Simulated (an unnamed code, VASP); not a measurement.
# AlCl3 in two plane-wave programs

One calculation is typed for both programs; each brings its own data sets. How far apart do they land? Of the first pair: The structure shown is the start of the unnamed-code relaxation below; VASP solves that cell, so the two are compared at the walk's first step.

Calculated with the unnamed code; plane waves, with VASP 6.6.1 beside it; PBEsol with D3(BJ).

## (1) Starting point

The cell holds 16 atoms: 12 Cl and 4 Al. Its edges and angles: a = 5.910 Å, b = 5.910 Å, c = 23.481 Å, α = 90.0°, β = 90.0°, γ = 120.0°. It derives from AlCl3. As first built, before any earlier steps moved the atoms or strained the cell (in the runner's words): kind sheets cut from a layered crystal; sheets 2. Vacuum lies along c.

## (2) the unnamed code: relaxation, PBEsol with D3(BJ)

The unnamed code runs on its default PAW (the set named soft_2) files.

The two programs are compared at the cell with which this relaxation starts, whose forces are those of its first step.

input.yaml

```yaml
crystal:
  lattice:
    - [5.909952453, 0.0, 0.0]
    - [-2.950927294, 5.120504478, 0.0]
    - [0.0, 0.0, 23.481368581]
  atoms:
    - { symbol: Cl, position: [0.489917351, 0.489917351, 0.680597833] }
    - { symbol: Cl, position: [0.206195683, 0.848815683, 0.680224851] }
    - { symbol: Cl, position: [0.848815683, 0.206195683, 0.680224851] }
    - { symbol: Al, position: [0.515090402, 0.182690402, 0.624327298] }
    - { symbol: Al, position: [0.182690402, 0.515090402, 0.624327298] }
    - { symbol: Cl, position: [0.848965121, 0.49158512, 0.568429745] }
    - { symbol: Cl, position: [0.491585121, 0.84896512, 0.568429745] }
    - { symbol: Cl, position: [0.207863453, 0.207863453, 0.568056763] }
    - { symbol: Cl, position: [0.81547215, 0.81547215, 0.431943237] }
    - { symbol: Cl, position: [0.531750482, 0.174370482, 0.431570255] }
    - { symbol: Cl, position: [0.174370482, 0.531750482, 0.431570255] }
    - { symbol: Al, position: [0.840645201, 0.508245201, 0.375672702] }
    - { symbol: Al, position: [0.508245201, 0.840645201, 0.375672702] }
    - { symbol: Cl, position: [0.17451992, 0.81713992, 0.319775149] }
    - { symbol: Cl, position: [0.81713992, 0.17451992, 0.319775149] }
    - { symbol: Cl, position: [0.533418252, 0.533418252, 0.319402167] }
kpoints:
  mp_grid: { grid: [3, 3, 1] }
scf:
  occupations: { method: fermi_dirac, width: 0.02 }
  n_extra_bands: 13
hamiltonian:
  xc: pbesol
  pseudopotentials: { kind: paw }
  dispersion: d3bj
output:
  forces: true
  write_potential: true
  volumetric_format: []
relax:
  f_tol: 0.03
  max_steps: 45
  cell: { fix: [c, alpha, beta] }
```

On the command line:

```
$ dft run input.yaml --threads 4 --pin off --max-ram 12288MiB --backend cpu --events-out ev --progress --plain --runs-dir out
```

Numbers of over 12 decimals in the logs are rounded to 6 here.

The program printed:

```text
scf.n_extra_bands = 13 over 48 filled bands (N_el = 96.0): the run solves 61 bands
Engine: dft, x86_64-unknown-linux-gnu
Pseudopotentials: kind: paw
Pseudopotential: Cl, paw, valence charge 7, recommended cutoff 420 eV (normal), Cl.paw
Pseudopotential: Al, paw, valence charge 3, recommended cutoff 420 eV (normal), Al.paw
Functional definition: PBEsol
  exchange = pbesol_x
  correlation = pbesol_c
Crystal: 16 atoms, lattice volume = 710.592 Å³
Basis set: ecut = 420 eV, 13807 PW (Γ), exchange–correlation on 80×80×320 points (8 copies of the dense FFT grid, shifted against one another)
Bands: 61, of which v1, the nominal top of the filled ones, is band 48 counted from 1 (47 counted from 0)
Symmetry: 4 space group operations
Space group: C2/m (ITA 12), of the structure as read, at distance tolerance 8.9e-5 Å
k-points: 4 of 9
Non-local potential: Cl, projectors of the file, l = 0: 2, l = 1: 2, l = 2: 2
Non-local potential: Al, projectors of the file, l = 0: 2, l = 1: 2, l = 2: 1
PAW form: soft (Blöchl's): semilocal exchange-correlation on the pseudo side does not see the compensation charge
PAW frozen core: Cl, regenerated for the run's functional, and the local potential with it (the file was generated under x = pbe(κ = 0.804, μ = 0.219515), c = pbe(β = 0.066725))
PAW frozen core: Al, regenerated for the run's functional, and the local potential with it (the file was generated under x = pbe(κ = 0.804, μ = 0.219515), c = pbe(β = 0.066725))
PAW one-centre angular grid: Cl, 110 points (default); XC on 64 Gauss nodes
PAW one-centre angular grid: Al, 110 points (default); XC on 64 Gauss nodes
Initial density: superposition of atomic densities (neutral atoms: chi_scale 0, normalization atom), corrected by the library's trained network
Initial wavefunctions: pseudopotential atomic-orbital guess
Functional: x = pbesol(κ = 0.804, μ = 0.123457), c = pbesol(β = 0.046)
SCF iter   1: F=—  HF=-14854.746813 eV  |F-HF|=—  |Δ(HF+E_count)|=         —  Δρ=2.97e-3  dr2=8.96e-2  ethr=1.77e-3  ⟨swp⟩=12.5  Hψ=1566  notcnv=0  defer=1
preconditioner: auto → Resta (q_TF=auto, 1.954 Å⁻¹)  ε∞=2.3  [insulator: Δε(μ)=5.540 eV  Ē_g=12.130 eV  σ=0.020 eV  W_gap=1.00  n_scr=80 (ndim 8)  ℏωp=13.6 eV  f_vac=0.497  D(μ)=0.00/eV (n_scr^D=0)  ε∞_Penn≈2.3  vacuum switching on, ρ_ref=1.1e-2 e/Å³]
SCF iter   2: F=—  HF=-14854.722609 eV  |F-HF|=—  |Δ(HF+E_count)|=   2.42e-2  Δρ=1.01e-3  dr2=6.16e-3  ethr=9.33e-5  ⟨swp⟩=2.5  Hψ=452  notcnv=0  defer=36
SCF iter   3: F=—  HF=-14854.722899 eV  |F-HF|=—  |Δ(HF+E_count)|=   2.91e-4  Δρ=3.73e-4  dr2=7.39e-4  ethr=6.42e-6  ⟨swp⟩=2.8  Hψ=418  notcnv=0  defer=36
SCF iter   4: F=—  HF=-14854.723130 eV  |F-HF|=—  |Δ(HF+E_count)|=   2.31e-4  Δρ=7.87e-5  dr2=8.66e-5  ethr=7.70e-7  ⟨swp⟩=3.0  Hψ=376  notcnv=0  defer=36
SCF iter   5: F=—  HF=-14854.723300 eV  |F-HF|=—  |Δ(HF+E_count)|=   1.70e-4  Δρ=2.23e-5  dr2=5.20e-6  ethr=9.02e-8  ⟨swp⟩=2.5  Hψ=357  notcnv=0  defer=36
SCF iter   6: F=—  HF=-14854.723303 eV  |F-HF|=—  |Δ(HF+E_count)|=   2.55e-6  Δρ=8.59e-6  dr2=5.99e-7  ethr=5.41e-9  ⟨swp⟩=2.2  Hψ=391  notcnv=0  defer=36
SCF iter   7: F=-14854.723304 eV  HF=-14854.723303 eV  |F-HF|=2.31e-8  |Δ(HF+E_count)|=   6.62e-7  Δρ=1.40e-6  dr2=1.68e-8  ethr=1.04e-10  ⟨swp⟩=10.0  Hψ=1848  notcnv=0
SCF 1 converged in 7 iterations: F = -14854.723304 eV  dr2 = 1.68e-8
  greatest PAW one-centre occupation: 0.907 electrons in one spin orbital (limit 2), on the Cl atom at site 8 (counted from 0), in its partial waves of l = 0
relax step   1: F+E_penalty+E_count = -14854.72330352 eV  Δ(F+E_penalty+E_count) = +0.000e0 eV  max|allowed force component| = 1.377e-1 eV/Å  Δτ_max = 0.0000 Å  P = -0.031 GPa  Ω = 710.592 Å³  fix = [c, alpha, beta]  reactions: c +0.251 GPa; alpha -0.022, beta -0.022 GPa/rad  (7 SCF iters, dr2 threshold 1.00e-7 eV, accepted)
Crystal: 16 atoms, lattice volume = 694.112 Å³
Basis set: ecut = 420 eV, 13539 PW (Γ), exchange–correlation on 80×80×320 points (8 copies of the dense FFT grid, shifted against one another)
Initial density: handed on by an earlier stage of this run
Initial wavefunctions: those handed on with the density
iter 1 solved again at ethr=1.90e-4 eV; its pass at ethr=3.10e-3 eV (dr2=1.82e-1 eV) is discarded
SCF iter   1: F=—  HF=-14854.741946 eV  |F-HF|=—  |Δ(HF+E_count)|=         —  Δρ=6.46e-3  dr2=1.87e-1  ethr=1.90e-4  ⟨swp⟩=4.5  Hψ=1292  notcnv=0
preconditioner: auto → Resta (q_TF=auto, 1.962 Å⁻¹)  ε∞=2.3  [insulator: Δε(μ)=5.433 eV  Ē_g=12.217 eV  σ=0.020 eV  W_gap=1.00  n_scr=80 (ndim 8)  ℏωp=13.8 eV  f_vac=0.508  D(μ)=0.00/eV (n_scr^D=0)  ε∞_Penn≈2.3  vacuum switching on, ρ_ref=1.1e-2 e/Å³]
SCF iter   2: F=—  HF=-14854.717639 eV  |F-HF|=—  |Δ(HF+E_count)|=   2.43e-2  Δρ=3.13e-3  dr2=3.57e-2  ethr=1.90e-4  ⟨swp⟩=3.8  Hψ=436  notcnv=0
[...]
Initial wavefunctions: pseudopotential atomic-orbital guess (no wavefunctions were taken with the density)
iter 1 solved again at ethr=1.07e-7 eV; its pass at ethr=3.10e-3 eV (dr2=1.03e-4 eV) is discarded
SCF iter   1: F=—  HF=-14854.747278 eV  |F-HF|=—  |Δ(HF+E_count)|=         —  Δρ=4.03e-6  dr2=1.64e-8  ethr=1.07e-7  ⟨swp⟩=6.2  Hψ=2370  notcnv=0
eigensolver tolerance schedule: the retry pair's looser diagonalisation over-reported the residual by 6270.46 of it (diagonalisation noise at 0.28 of the residual, at the tolerance the schedule requests for it); recorded, not acted on — ethr = c·dr2/N_el stays at c = 1.0e-1
preconditioner: auto → Resta (q_TF=auto, 1.959 Å⁻¹)  ε∞=2.3  [insulator: Δε(μ)=5.531 eV  Ē_g=12.195 eV  σ=0.020 eV  W_gap=1.00  n_scr=80 (ndim 8)  ℏωp=13.7 eV  f_vac=0.502  D(μ)=0.00/eV (n_scr^D=0)  ε∞_Penn≈2.3  vacuum switching on, ρ_ref=1.1e-2 e/Å³]
SCF iter   2: F=—  HF=-14854.747393 eV  |F-HF|=—  |Δ(HF+E_count)|=   1.16e-4  Δρ=2.08e-6  dr2=7.76e-9  ethr=1.70e-11  ⟨swp⟩=4.2  Hψ=740  notcnv=0
SCF iter   3: F=—  HF=-14854.747393 eV  |F-HF|=—  |Δ(HF+E_count)|=   1.82e-8  Δρ=8.51e-7  dr2=9.74e-10  ethr=8.08e-12  ⟨swp⟩=2.0  Hψ=381  notcnv=0
SCF iter   4: F=—  HF=-14854.747393 eV  |F-HF|=—  |Δ(HF+E_count)|=   4.27e-9  Δρ=1.23e-7  dr2=2.55e-10  ethr=1.01e-12  ⟨swp⟩=2.2  Hψ=414  notcnv=0
SCF iter   5: F=-14854.747393 eV  HF=-14854.747393 eV  |F-HF|=3.27e-11  |Δ(HF+E_count)|=  1.46e-11  Δρ=4.15e-8  dr2=2.77e-11  ethr=1.00e-12  ⟨swp⟩=11.5  Hψ=1373  notcnv=0
SCF 5 converged in 5 iterations: F = -14854.747393 eV  dr2 = 2.77e-11
relax step   5: F+E_penalty+E_count = -14854.74739328 eV  Δ(F+E_penalty+E_count) = +3.173e-4 eV  max|allowed force component| = 9.059e-3 eV/Å  Δτ_max = 0.0000 Å  P = +0.009 GPa  Ω = 700.481 Å³  fix = [c, alpha, beta]  reactions: c +0.002 GPa; alpha +0.001, beta +0.001 GPa/rad  stress off target by 1.37e-2 GPa on what of the cell is left free  SCF on the basis re-selected at this cell (its energy is not comparable with the rows above)  (5 SCF iters)
basis re-selected at this cell: Δ(F+E_penalty+E_count) = +3.173e-4 eV, ΔP = -0.001 GPa vs the last step (what re-selecting the basis moved, of the pressure what is left beyond the Pulay correction that the steps carried, after the strain that the cell walked since its last selection, with what the two solves' SCF thresholds leave and, on support functions, any second-order correction that the steps lacked; it is no m [...]
SCF converged after 5 iterations
Free energy (F): -14854.747393 eV
Harris-Foulkes:  -14854.747393 eV  (|F-HF|=3.27e-11)
Internal energy: -14854.747393 eV  (E = F + TS)
E sigma→0 (E₀):  -14854.747393 eV
Fermi energy:    -0.118346 eV
--- Per-component energies (eV) ---
  E_band       = -738.467091
  E_kinetic    = 2038.292083
  E_local      = -34108.659926  (includes V_loc(G=0)·N_el)
  E_nonlocal   = 383.793592
  E_hartree    = 16253.608410
  E_xc         = -1433.341254
  E_vxc        = -1578.881791  (∫ρ·V_xc dr)
  E_paw        = -9518.866043  (= ΣΔE_a)
  E_vpaw       = 19.771164  (= ΣTr[D̂ρ^β])
  E_aug_tail   = 0.001118  (compensation charges beyond the density's cutoff)
  E_ewald      = 11531.717499
  E_disp       = -2.310613  (pairwise vdW)
  E_core_change = 1.017741  (= ΣΔE_core)
  E_smearing   = -0.000000  (= −TS)
  E_closure    = 0.000000  (closes the sum)
  Σ components = -14854.747393   (vs F -14854.747393, Δ=0.00e0)
--- Forces (eV/Å), atoms counted from 1 ---
  atom   1  Cl     0.00089507     0.00154889     0.00540739
  atom   2  Cl     0.00013974     0.00024037     0.00174963
  atom   3  Cl     0.00013849     0.00024109     0.00174963
  atom   4  Al     0.00012871    -0.00412051     0.00319068
  atom   5  Al    -0.00363436    -0.00194592     0.00319068
  atom   6  Cl     0.00048786     0.00183812    -0.00905916
  atom   7  Cl     0.00134900     0.00134049    -0.00905916
  atom   8  Cl     0.00066691     0.00115406    -0.00821289
  atom   9  Cl    -0.00066691    -0.00115406     0.00821289
  atom  10  Cl    -0.00134900    -0.00134049     0.00905916
  atom  11  Cl    -0.00048786    -0.00183812     0.00905916
  atom  12  Al     0.00363436     0.00194592    -0.00319068
  atom  13  Al    -0.00012871     0.00412051    -0.00319068
  atom  14  Cl    -0.00013849    -0.00024109    -0.00174963
  atom  15  Cl    -0.00013974    -0.00024037    -0.00174963
  atom  16  Cl    -0.00089507    -0.00154889    -0.00540739
  max |Σ_I F_I| component: 1.73e-18 eV/Å
--- Stress (GPa, compression-positive) ---
        0.011912       0.001014      -0.000578
        0.001014       0.013080      -0.001000
       -0.000578      -0.001000       0.001620
  P = ⅓ Tr σ = 0.0089 GPa (0.089 kbar)
--- Band table (eV) ---
  k-point 0: bands = [... 44 lower, -2.9251, -2.9222, -2.8931, -2.8868, 2.7427, 2.7555, 2.8138, 3.2363, ... 9 higher]
  k-point 1: bands = [... 44 lower, -3.1098, -3.0715, -2.9967, -2.9247, 2.6451, 2.9134, 3.3125, 3.3988, ... 9 higher]
  k-point 2: bands = [... 44 lower, -3.0206, -2.9965, -2.9453, -2.9169, 2.7158, 2.7620, 2.8788, 2.9216, ... 9 higher]
  k-point 3: bands = [... 44 lower, -3.1253, -3.0842, -3.0432, -2.8854, 2.7045, 2.8590, 3.3446, 3.3712, ... 9 higher]
--- Relaxed structure (4 steps of the walk, 3 accepted, 1 SCFs on fresh bases) ---
  F+E_penalty+E_count = -14854.74739328 eV   max|allowed force component| = 9.059e-3 eV/Å   (the final SCF, on the basis selected at the relaxed cell)
  cell:  # Å, volume = 700.4814 Å³
    - [5.868793, -0.00179478, 0]
    - [-2.931931, 5.083947, 0]
    - [0, 0, 23.481368581]
  atoms:
    - { symbol: Cl, position: [0.493060, 0.493060, 0.678648] }
    - { symbol: Cl, position: [0.204566, 0.849136, 0.678606] }
    - { symbol: Cl, position: [0.849136, 0.204566, 0.678606] }
    - { symbol: Al, position: [0.515577, 0.182428, 0.622012] }
    - { symbol: Al, position: [0.182428, 0.515577, 0.622012] }
    - { symbol: Cl, position: [0.849157, 0.494468, 0.565766] }
    - { symbol: Cl, position: [0.494468, 0.849157, 0.565766] }
    - { symbol: Cl, position: [0.204801, 0.204801, 0.565286] }
    - { symbol: Cl, position: [0.818535, 0.818535, 0.434714] }
    - { symbol: Cl, position: [0.528868, 0.174179, 0.434234] }
    - { symbol: Cl, position: [0.174179, 0.528868, 0.434234] }
    - { symbol: Al, position: [0.840908, 0.507759, 0.377988] }
    - { symbol: Al, position: [0.507759, 0.840908, 0.377988] }
    - { symbol: Cl, position: [0.174200, 0.818769, 0.321394] }
    - { symbol: Cl, position: [0.818769, 0.174200, 0.321394] }
    - { symbol: Cl, position: [0.530276, 0.530276, 0.321352] }
```

Wall time 13 s (4 threads of Intel Xeon 6975P-C (Granite Rapids), shared host); peak memory 1.4 GiB.

In the SCF lines HF is the Harris–Foulkes energy and dr2 the Hartree energy of the density residual, in eV; the loop may stop once dr2 is under the threshold and the program's other checks hold. Hψ counts applications of the Hamiltonian.

[end of part 1 of 2]

[Lines on the potential files, build, host, timing and source positions are cut from VASP's logs without a mark.]

[Logs are printed without paths, hosts, clocks, repeated set-up lines and the standing remarks that a program may print on its own settings, such as how far it seeks lower states.]

[Hosts, paths, dates, database ids (printed as entryN), source tags and the programs' standing remarks are cut or masked in the printed files.]

[VASP runs that did not converge can be left out without a line of their own.]
